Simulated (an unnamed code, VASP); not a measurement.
**Cross-check of K2WO4 (C2/m) between VASP and the unnamed code**

Aim: how closely do two programs agree when they are given the same cell, functional and k mesh? Of the first pair: The structure shown is the start of the unnamed-code relaxation below; VASP solves that cell, so the two are compared at the walk's first step.

Main program and level: unnamed code; plane waves, with VASP 6.6.1 beside it; HSE06.

## Step 1: Set-up

The structure is monoclinic, space group C2/m (No. 12). The conventional cell has a = 12.326 Å, b = 6.101 Å, c = 7.519 Å, α = 90.00°, β = 115.93°, γ = 90.00°. Nearest to K lie 8 O at 2.67 to 3.22 Å. Nearest to K lie 8 O at 2.65 to 3.23 Å. W has 4 O at 1.78 to 1.79 Å nearest. Nearest to O lie 1 W at 1.78 Å and 4 K at 2.76 to 2.92 Å. Nearest to O lie 1 W at 1.79 Å and 4 K at 2.65 to 3.22 Å. Farther neighbours and most contacts between anions are not listed.

## Step 2: unnamed code: relaxation, HSE06

The unnamed code runs on its PAW soft_1 files.

The two programs are compared at the cell with which this relaxation starts, whose forces are those of its first step.

Contents of input.yaml:

```yaml
crystal:
  lattice:
    - [-3.27500851, 6.10123304, 6.76781128]
    - [9.05097376, 0.0, 6.74474057]
    - [6.162991135, 3.05061652, -0.011535355]
  atoms:
    - { symbol: K, position: [0.137493, 0.62886, 0.725014] }
    - { symbol: K, position: [0.637493, 0.12886, 0.725014] }
    - { symbol: K, position: [0.362507, 0.87114, 0.274986] }
    - { symbol: K, position: [0.862507, 0.37114, 0.274986] }
    - { symbol: K, position: [0.20392, 0.047791, 0.59216] }
    - { symbol: K, position: [0.70392, 0.547791, 0.59216] }
    - { symbol: K, position: [0.29608, 0.452209, 0.40784] }
    - { symbol: K, position: [0.79608, 0.952209, 0.40784] }
    - { symbol: W, position: [0.47461, 0.299024, 0.05078] }
    - { symbol: W, position: [0.97461, 0.799024, 0.05078] }
    - { symbol: W, position: [0.02539, 0.200976, 0.94922] }
    - { symbol: W, position: [0.52539, 0.700976, 0.94922] }
    - { symbol: O, position: [0.414458, 0.510972, 0.693786] }
    - { symbol: O, position: [0.914458, 0.010972, 0.693786] }
    - { symbol: O, position: [0.346893, 0.727676, 0.828916] }
    - { symbol: O, position: [0.846893, 0.227676, 0.828916] }
    - { symbol: O, position: [0.085542, 0.989028, 0.306214] }
    - { symbol: O, position: [0.585542, 0.489028, 0.306214] }
    - { symbol: O, position: [0.153107, 0.772324, 0.171084] }
    - { symbol: O, position: [0.653107, 0.272324, 0.171084] }
    - { symbol: O, position: [0.137275, 0.224683, 0.72545] }
    - { symbol: O, position: [0.637275, 0.724683, 0.72545] }
    - { symbol: O, position: [0.362725, 0.275317, 0.27455] }
    - { symbol: O, position: [0.862725, 0.775317, 0.27455] }
    - { symbol: O, position: [0.474189, 0.140454, 0.051622] }
    - { symbol: O, position: [0.974189, 0.640454, 0.051622] }
    - { symbol: O, position: [0.025811, 0.359546, 0.948378] }
    - { symbol: O, position: [0.525811, 0.859546, 0.948378] }
basis:
  ecutwfc: 420.0
  ecutrho_ratio: 4
  xc_grid: 2
  fft_grid_basis: typed
  precision: f64
kpoints:
  mp_grid: { grid: [1, 1, 2] }
hamiltonian:
  xc: hse06
  pseudopotentials:
    kind: paw
    paw:
      folder: soft_1
      O: "soft_1/O.paw"
      K: "soft_1/K.paw"
      W: "soft_1/W.paw"
scf:
  max_iter: 60
  occupations: { method: fixed }
relax:
  f_tol: 0.03
  max_steps: 45
output:
  forces: true
checkpoint:
  write: "../host.hrelax.run"
  compress: false
  write_wavefunctions: true
  write_every: 100000
```

Started as:

```
$ dft run input.yaml --threads 8 --pin off --max-ram 17899MiB --backend cpu --events-out ev --progress --plain --runs-dir out
```

Numbers of over 12 decimals in the logs are rounded to 6 here.

The log of the run:

```text
exact exchange: scf.exx.singularity resolves to wigner_seitz, which cuts the screened interaction at the faces of the exchange supercell's Wigner-Seitz cell, so that each pair interacts once, at the shortest of its separations (the periodic images that this leaves out come, for a point-like exchange hole, to about 0.007 eV on a filled level). The cut falls within the interaction's reach, and what an exchange supercel [...]
Engine: dft, aarch64-unknown-linux-gnu
Pseudopotentials: kind: paw
Pseudopotential: K, paw, valence charge 9, recommended cutoff 420 eV (normal), soft_1/K.paw
Pseudopotential: W, paw, valence charge 14, recommended cutoff 420 eV (normal), soft_1/W.paw
Pseudopotential: O, paw, valence charge 6, recommended cutoff 420 eV (normal), soft_1/O.paw
Functional definition: HSE06
  parameter a = 0.25
  parameter omega = 0.11/bohr
  exchange = pbe_x - a*pbe_x_sr(omega) + a*exact_x_sr(omega)
  correlation = pbe_c
davidson cushion auto → on  (no smearing: the cushion is to keep the highest requested band from converging to the state above it; pin scf.eigensolver.cushion to override)
Crystal: 28 atoms, lattice volume = 508.503 Å³
Basis set: ecut = 420 eV, 9943 PW (Γ), exchange–correlation on 144×160×96 points (8 copies of the dense FFT grid, shifted against one another)
Bands: 140, of which v1, the nominal top of the filled ones, is band 112 counted from 1 (111 counted from 0)
Symmetry: 4 space group operations
Space group: C2/m (ITA 12), of the structure as read, at distance tolerance 8.0e-5 Å
k-points: 2
Non-local potential: K, projectors of the file, l = 0: 3, l = 1: 2, l = 2: 2
Non-local potential: W, projectors of the file, l = 0: 3, l = 1: 2, l = 2: 2, l = 3: 1
Non-local potential: O, projectors of the file, l = 0: 2, l = 1: 2, l = 2: 1
PAW form: soft (Blöchl's): semilocal exchange-correlation on the pseudo side does not see the compensation charge
PAW frozen core: K, regenerated for the run's functional, and the local potential with it (the file was generated under x = pbe(κ = 0.804, μ = 0.219515), c = pbe(β = 0.066725))
PAW frozen core: W, regenerated for the run's functional, and the local potential with it (the file was generated under x = pbe(κ = 0.804, μ = 0.219515), c = pbe(β = 0.066725))
PAW frozen core: O, regenerated for the run's functional, and the local potential with it (the file was generated under x = pbe(κ = 0.804, μ = 0.219515), c = pbe(β = 0.066725))
PAW one-centre angular grid: K, 110 points (default); XC on 64 Gauss nodes
PAW one-centre angular grid: W, 590 points (default); XC on 64 Gauss nodes
PAW one-centre angular grid: O, 110 points (default); XC on 96 Gauss nodes
Initial density: superposition of atomic densities (chi_scale 0.1, normalization cell, long waves kept (reshape's long-wave potential 0.07 eV rms))
Initial wavefunctions: pseudopotential atomic-orbital guess
Functional: x = pbe(κ = 0.804, μ = 0.219515), c = pbe(β = 0.066725), warm-up for x = pbe(κ = 0.804, μ = 0.219515) + 0.25 (exact − pbe) at short range (hse, ω = 0.207870 Å⁻¹), c = pbe(β = 0.066725); HSE06 as pw.x's `hse` composes it (authors' and Libxc's form: `xc: wpbeh`)
SCF iter   1: F=—  HF=-62963.472208 eV  |F-HF|=—  |Δ(HF+E_count)|=         —  Δρ=7.30e-2  dr2=5.62e1  ethr=1.00e-1  ⟨swp⟩=8.0  Hψ=950  notcnv=0
preconditioner: auto → none  [insulator: Δε(μ)=4.380 eV  Ē_g=14.481 eV  n_scr=118 (ndim 8)  ℏωp=21.8 eV  f_vac=0.002]
SCF iter   2: F=—  HF=-62958.056649 eV  |F-HF|=—  |Δ(HF+E_count)|=    5.42e0  Δρ=9.05e-2  dr2=5.98e1  ethr=2.51e-2  ⟨swp⟩=5.0  Hψ=826  notcnv=0
iter 3 solved again at ethr=1.85e-3 eV; its pass at ethr=2.51e-2 eV (dr2=4.13e0 eV) is discarded
SCF iter   3: F=—  HF=-62948.186275 eV  |F-HF|=—  |Δ(HF+E_count)|=    9.87e0  Δρ=2.49e-2  dr2=4.29e0  ethr=1.85e-3  ⟨swp⟩=4.5  Hψ=1352  notcnv=0  defer=1
SCF iter   4: F=—  HF=-62947.507827 eV  |F-HF|=—  |Δ(HF+E_count)|=   6.78e-1  Δρ=8.56e-3  dr2=2.35e-1  ethr=1.85e-3  ⟨swp⟩=3.0  Hψ=624  notcnv=0
[...]
SCF iter   3: F=—  HF=-62952.874829 eV  |F-HF|=—  |Δ(HF+E_count)|=   2.19e-7  Δρ=4.20e-6  dr2=5.71e-8  ethr=5.56e-11  ⟨swp⟩=5.5  Hψ=823  notcnv=0
SCF iter   4: F=—  HF=-62952.874829 eV  |F-HF|=—  |Δ(HF+E_count)|=   3.30e-9  Δρ=2.02e-6  dr2=2.87e-8  ethr=2.21e-11  ⟨swp⟩=3.0  Hψ=765  notcnv=0
SCF iter   5: F=-62952.874829 eV  HF=-62952.874829 eV  |F-HF|=1.31e-10  |Δ(HF+E_count)|=   4.61e-9  Δρ=7.91e-7  dr2=1.45e-9  ethr=9.45e-12  ⟨swp⟩=3.0  Hψ=691  notcnv=0
SCF 14 converged in 5 iterations: F = -62952.874829 eV  dr2 = 1.45e-9
  Residual-converged pass: ⟨swp⟩=3.0  Hψ=577  notcnv=0  max |occ|·‖R‖ = 1.8e-6 eV (tolerance 1.8e-6 eV)  dr2=1.48e-9  dr2_onsite=2.68e-11  max |Δocc| = 0.0e0
hybrid outer 2: dexx = +3.793e-7 eV, tail = 1.63e-8 eV, Δε = 1.35e-4 eV (about 3.64e-6 eV left of the loop's levels), ΔF = 4.44e-3 eV/Å (tail 3.65e-3)
relax step   5: F+E_penalty+E_count = -62952.87482911 eV  Δ(F+E_penalty+E_count) = -1.046e-4 eV  max|allowed force component| = 4.281e-3 eV/Å  Δτ_max = 0.0019 Å  (13 SCF iters, accepted)
hybrid SCF converged: 2 outer / 13 inner (+0 warm-up), last move |dexx| = 3.79e-7 eV, tail = 1.63e-8 eV
Stability not checked: this state was not tested for a lower state beside it, because the functional holds exact exchange (a hybrid, or Hartree-Fock), whose exchange loop this test does not read (fock_operator; see scf.lower_state_search)
Free energy (F): -62952.874829 eV
Frozen-core exchange: fock
Harris-Foulkes:  -62952.874829 eV  (|F-HF|=1.31e-10)
Internal energy: -62952.874829 eV  (E = F + TS)
E sigma→0 (E₀):  -62952.874829 eV
Fermi energy:    2.417818 eV
--- Per-component energies (eV) ---
  E_band       = -2714.529949
  E_kinetic    = 6422.217391
  E_local      = -17187.817234  (includes V_loc(G=0)·N_el)
  E_nonlocal   = 826.435749
  E_hartree    = 6473.473899
  E_xc         = -2633.536445
  E_vxc        = -2941.174493  (∫ρ·V_xc dr)
  E_exx        = -662.776255  (= α·E_x^exact, valence–valence)
  E_paw        = -43174.579715  (= ΣΔE_a)
  E_vpaw       = -1455.599313  (= ΣTr[D̂ρ^β])
  E_aug_tail   = 0.012842  (compensation charges beyond the density's cutoff)
  E_ewald      = -13003.056128
  E_core_change = -13.248933  (= ΣΔE_core)
  E_smearing   = -0.000000  (= −TS)
  E_closure    = -0.000001  (closes the sum)
  Σ components = -62952.874829   (vs F -62952.874829, Δ=7.28e-12)
--- Forces (eV/Å), atoms counted from 1 ---
  atom   1  K     -0.00146359    -0.00000084     0.00022050
  atom   2  K     -0.00146359    -0.00000084     0.00022050
  atom   3  K      0.00146359     0.00000084    -0.00022050
  atom   4  K      0.00146359     0.00000084    -0.00022050
  atom   5  K      0.00068496     0.00000312    -0.00090871
  atom   6  K      0.00068496     0.00000312    -0.00090871
  atom   7  K     -0.00068496    -0.00000312     0.00090871
  atom   8  K     -0.00068496    -0.00000312     0.00090871
  atom   9  W      0.00080964     0.00004449    -0.00081117
  atom  10  W      0.00080964     0.00004449    -0.00081117
  atom  11  W     -0.00080964    -0.00004449     0.00081117
  atom  12  W     -0.00080964    -0.00004449     0.00081117
  atom  13  O     -0.00017698    -0.00213367    -0.00024664
  atom  14  O     -0.00017698    -0.00213367    -0.00024664
  atom  15  O      0.00018033    -0.00211737     0.00025234
  atom  16  O      0.00018033    -0.00211737     0.00025234
  atom  17  O      0.00017698     0.00213367     0.00024664
  atom  18  O      0.00017698     0.00213367     0.00024664
  atom  19  O     -0.00018033     0.00211737    -0.00025234
  atom  20  O     -0.00018033     0.00211737    -0.00025234
  atom  21  O      0.00428111     0.00000800    -0.00110929
  atom  22  O      0.00428111     0.00000800    -0.00110929
  atom  23  O     -0.00428111    -0.00000800     0.00110929
  atom  24  O     -0.00428111    -0.00000800     0.00110929
  atom  25  O      0.00309193    -0.00000383     0.00136270
  atom  26  O      0.00309193    -0.00000383     0.00136270
  atom  27  O     -0.00309193     0.00000383    -0.00136270
  atom  28  O     -0.00309193     0.00000383    -0.00136270
  max |Σ_I F_I| component: 3.39e-21 eV/Å
--- Band table (eV) ---
  k-point 0: bands = [... 108 lower, 2.2690, 2.3322, 2.3840, 2.3980, 8.8330, 9.4054, 9.5612, 9.6283, ... 11 higher]
  k-point 1: bands = [... 108 lower, 2.2631, 2.3567, 2.3840, 2.4178, 9.6283, 9.6461, 9.6566, 9.7405, ... 11 higher]
  guard bands above this table: 13 of the run's 140 bands. The solve was not asked for them (output.publish_guard_bands: true or output.eigenvalues: true publishes all)
--- Relaxed structure (5 steps of the walk, 5 accepted, 0 SCFs on fresh bases) ---
  F+E_penalty+E_count = -62952.87482911 eV   max|allowed force component| = 4.281e-3 eV/Å
  atoms:
    - { symbol: K, position: [0.136972, 0.629972, 0.726056] }
    - { symbol: K, position: [0.636972, 0.129972, 0.726056] }
    - { symbol: K, position: [0.363028, 0.870028, 0.273944] }
    - { symbol: K, position: [0.863028, 0.370028, 0.273944] }
    - { symbol: K, position: [0.203938, 0.048925, 0.592122] }
    - { symbol: K, position: [0.703938, 0.548925, 0.592122] }
    - { symbol: K, position: [0.296062, 0.451075, 0.407878] }
    - { symbol: K, position: [0.796062, 0.951075, 0.407878] }
    - { symbol: W, position: [0.474158, 0.297991, 0.051686] }
    - { symbol: W, position: [0.974158, 0.797991, 0.051686] }
    - { symbol: W, position: [0.025842, 0.202009, 0.948314] }
    - { symbol: W, position: [0.525842, 0.702009, 0.948314] }
    - { symbol: O, position: [0.414628, 0.508349, 0.697073] }
    - { symbol: O, position: [0.914628, 0.00834887, 0.697073] }
    - { symbol: O, position: [0.348536, 0.728488, 0.829254] }
    - { symbol: O, position: [0.848536, 0.228488, 0.829254] }
    - { symbol: O, position: [0.085372, 0.991651, 0.302927] }
    - { symbol: O, position: [0.585372, 0.491651, 0.302927] }
    - { symbol: O, position: [0.151464, 0.771512, 0.170746] }
    - { symbol: O, position: [0.651464, 0.271512, 0.170746] }
    - { symbol: O, position: [0.136814, 0.224880, 0.726371] }
    - { symbol: O, position: [0.636814, 0.724880, 0.726371] }
    - { symbol: O, position: [0.363186, 0.275120, 0.273629] }
    - { symbol: O, position: [0.863186, 0.775120, 0.273629] }
    - { symbol: O, position: [0.473282, 0.140136, 0.053435] }
    - { symbol: O, position: [0.973282, 0.640136, 0.053435] }
    - { symbol: O, position: [0.026718, 0.359864, 0.946565] }
    - { symbol: O, position: [0.526718, 0.859864, 0.946565] }
```

The job ended after 2.3 min (8 threads of Arm Neoverse V2, shared host; peak memory 3.1 GiB).

Reading the cycles: dr2 is the Hartree energy of the density residual (eV), the measure of convergence; HF is the Harris–Foulkes estimate of the energy, which meets the free energy F at convergence.

[end of part 1 of 3]

[Lines on the potential files, build, host, timing and source positions are cut from VASP's logs without a mark.]

[Logs are printed without paths, hosts, clocks, repeated set-up lines and the standing remarks that a program may print on its own settings, such as how far it seeks lower states.]

[Hosts, paths, dates, database ids (printed as entryN), source tags and the programs' standing remarks are cut or masked in the printed files.]

[VASP runs that did not converge can be left out without a line of their own.]
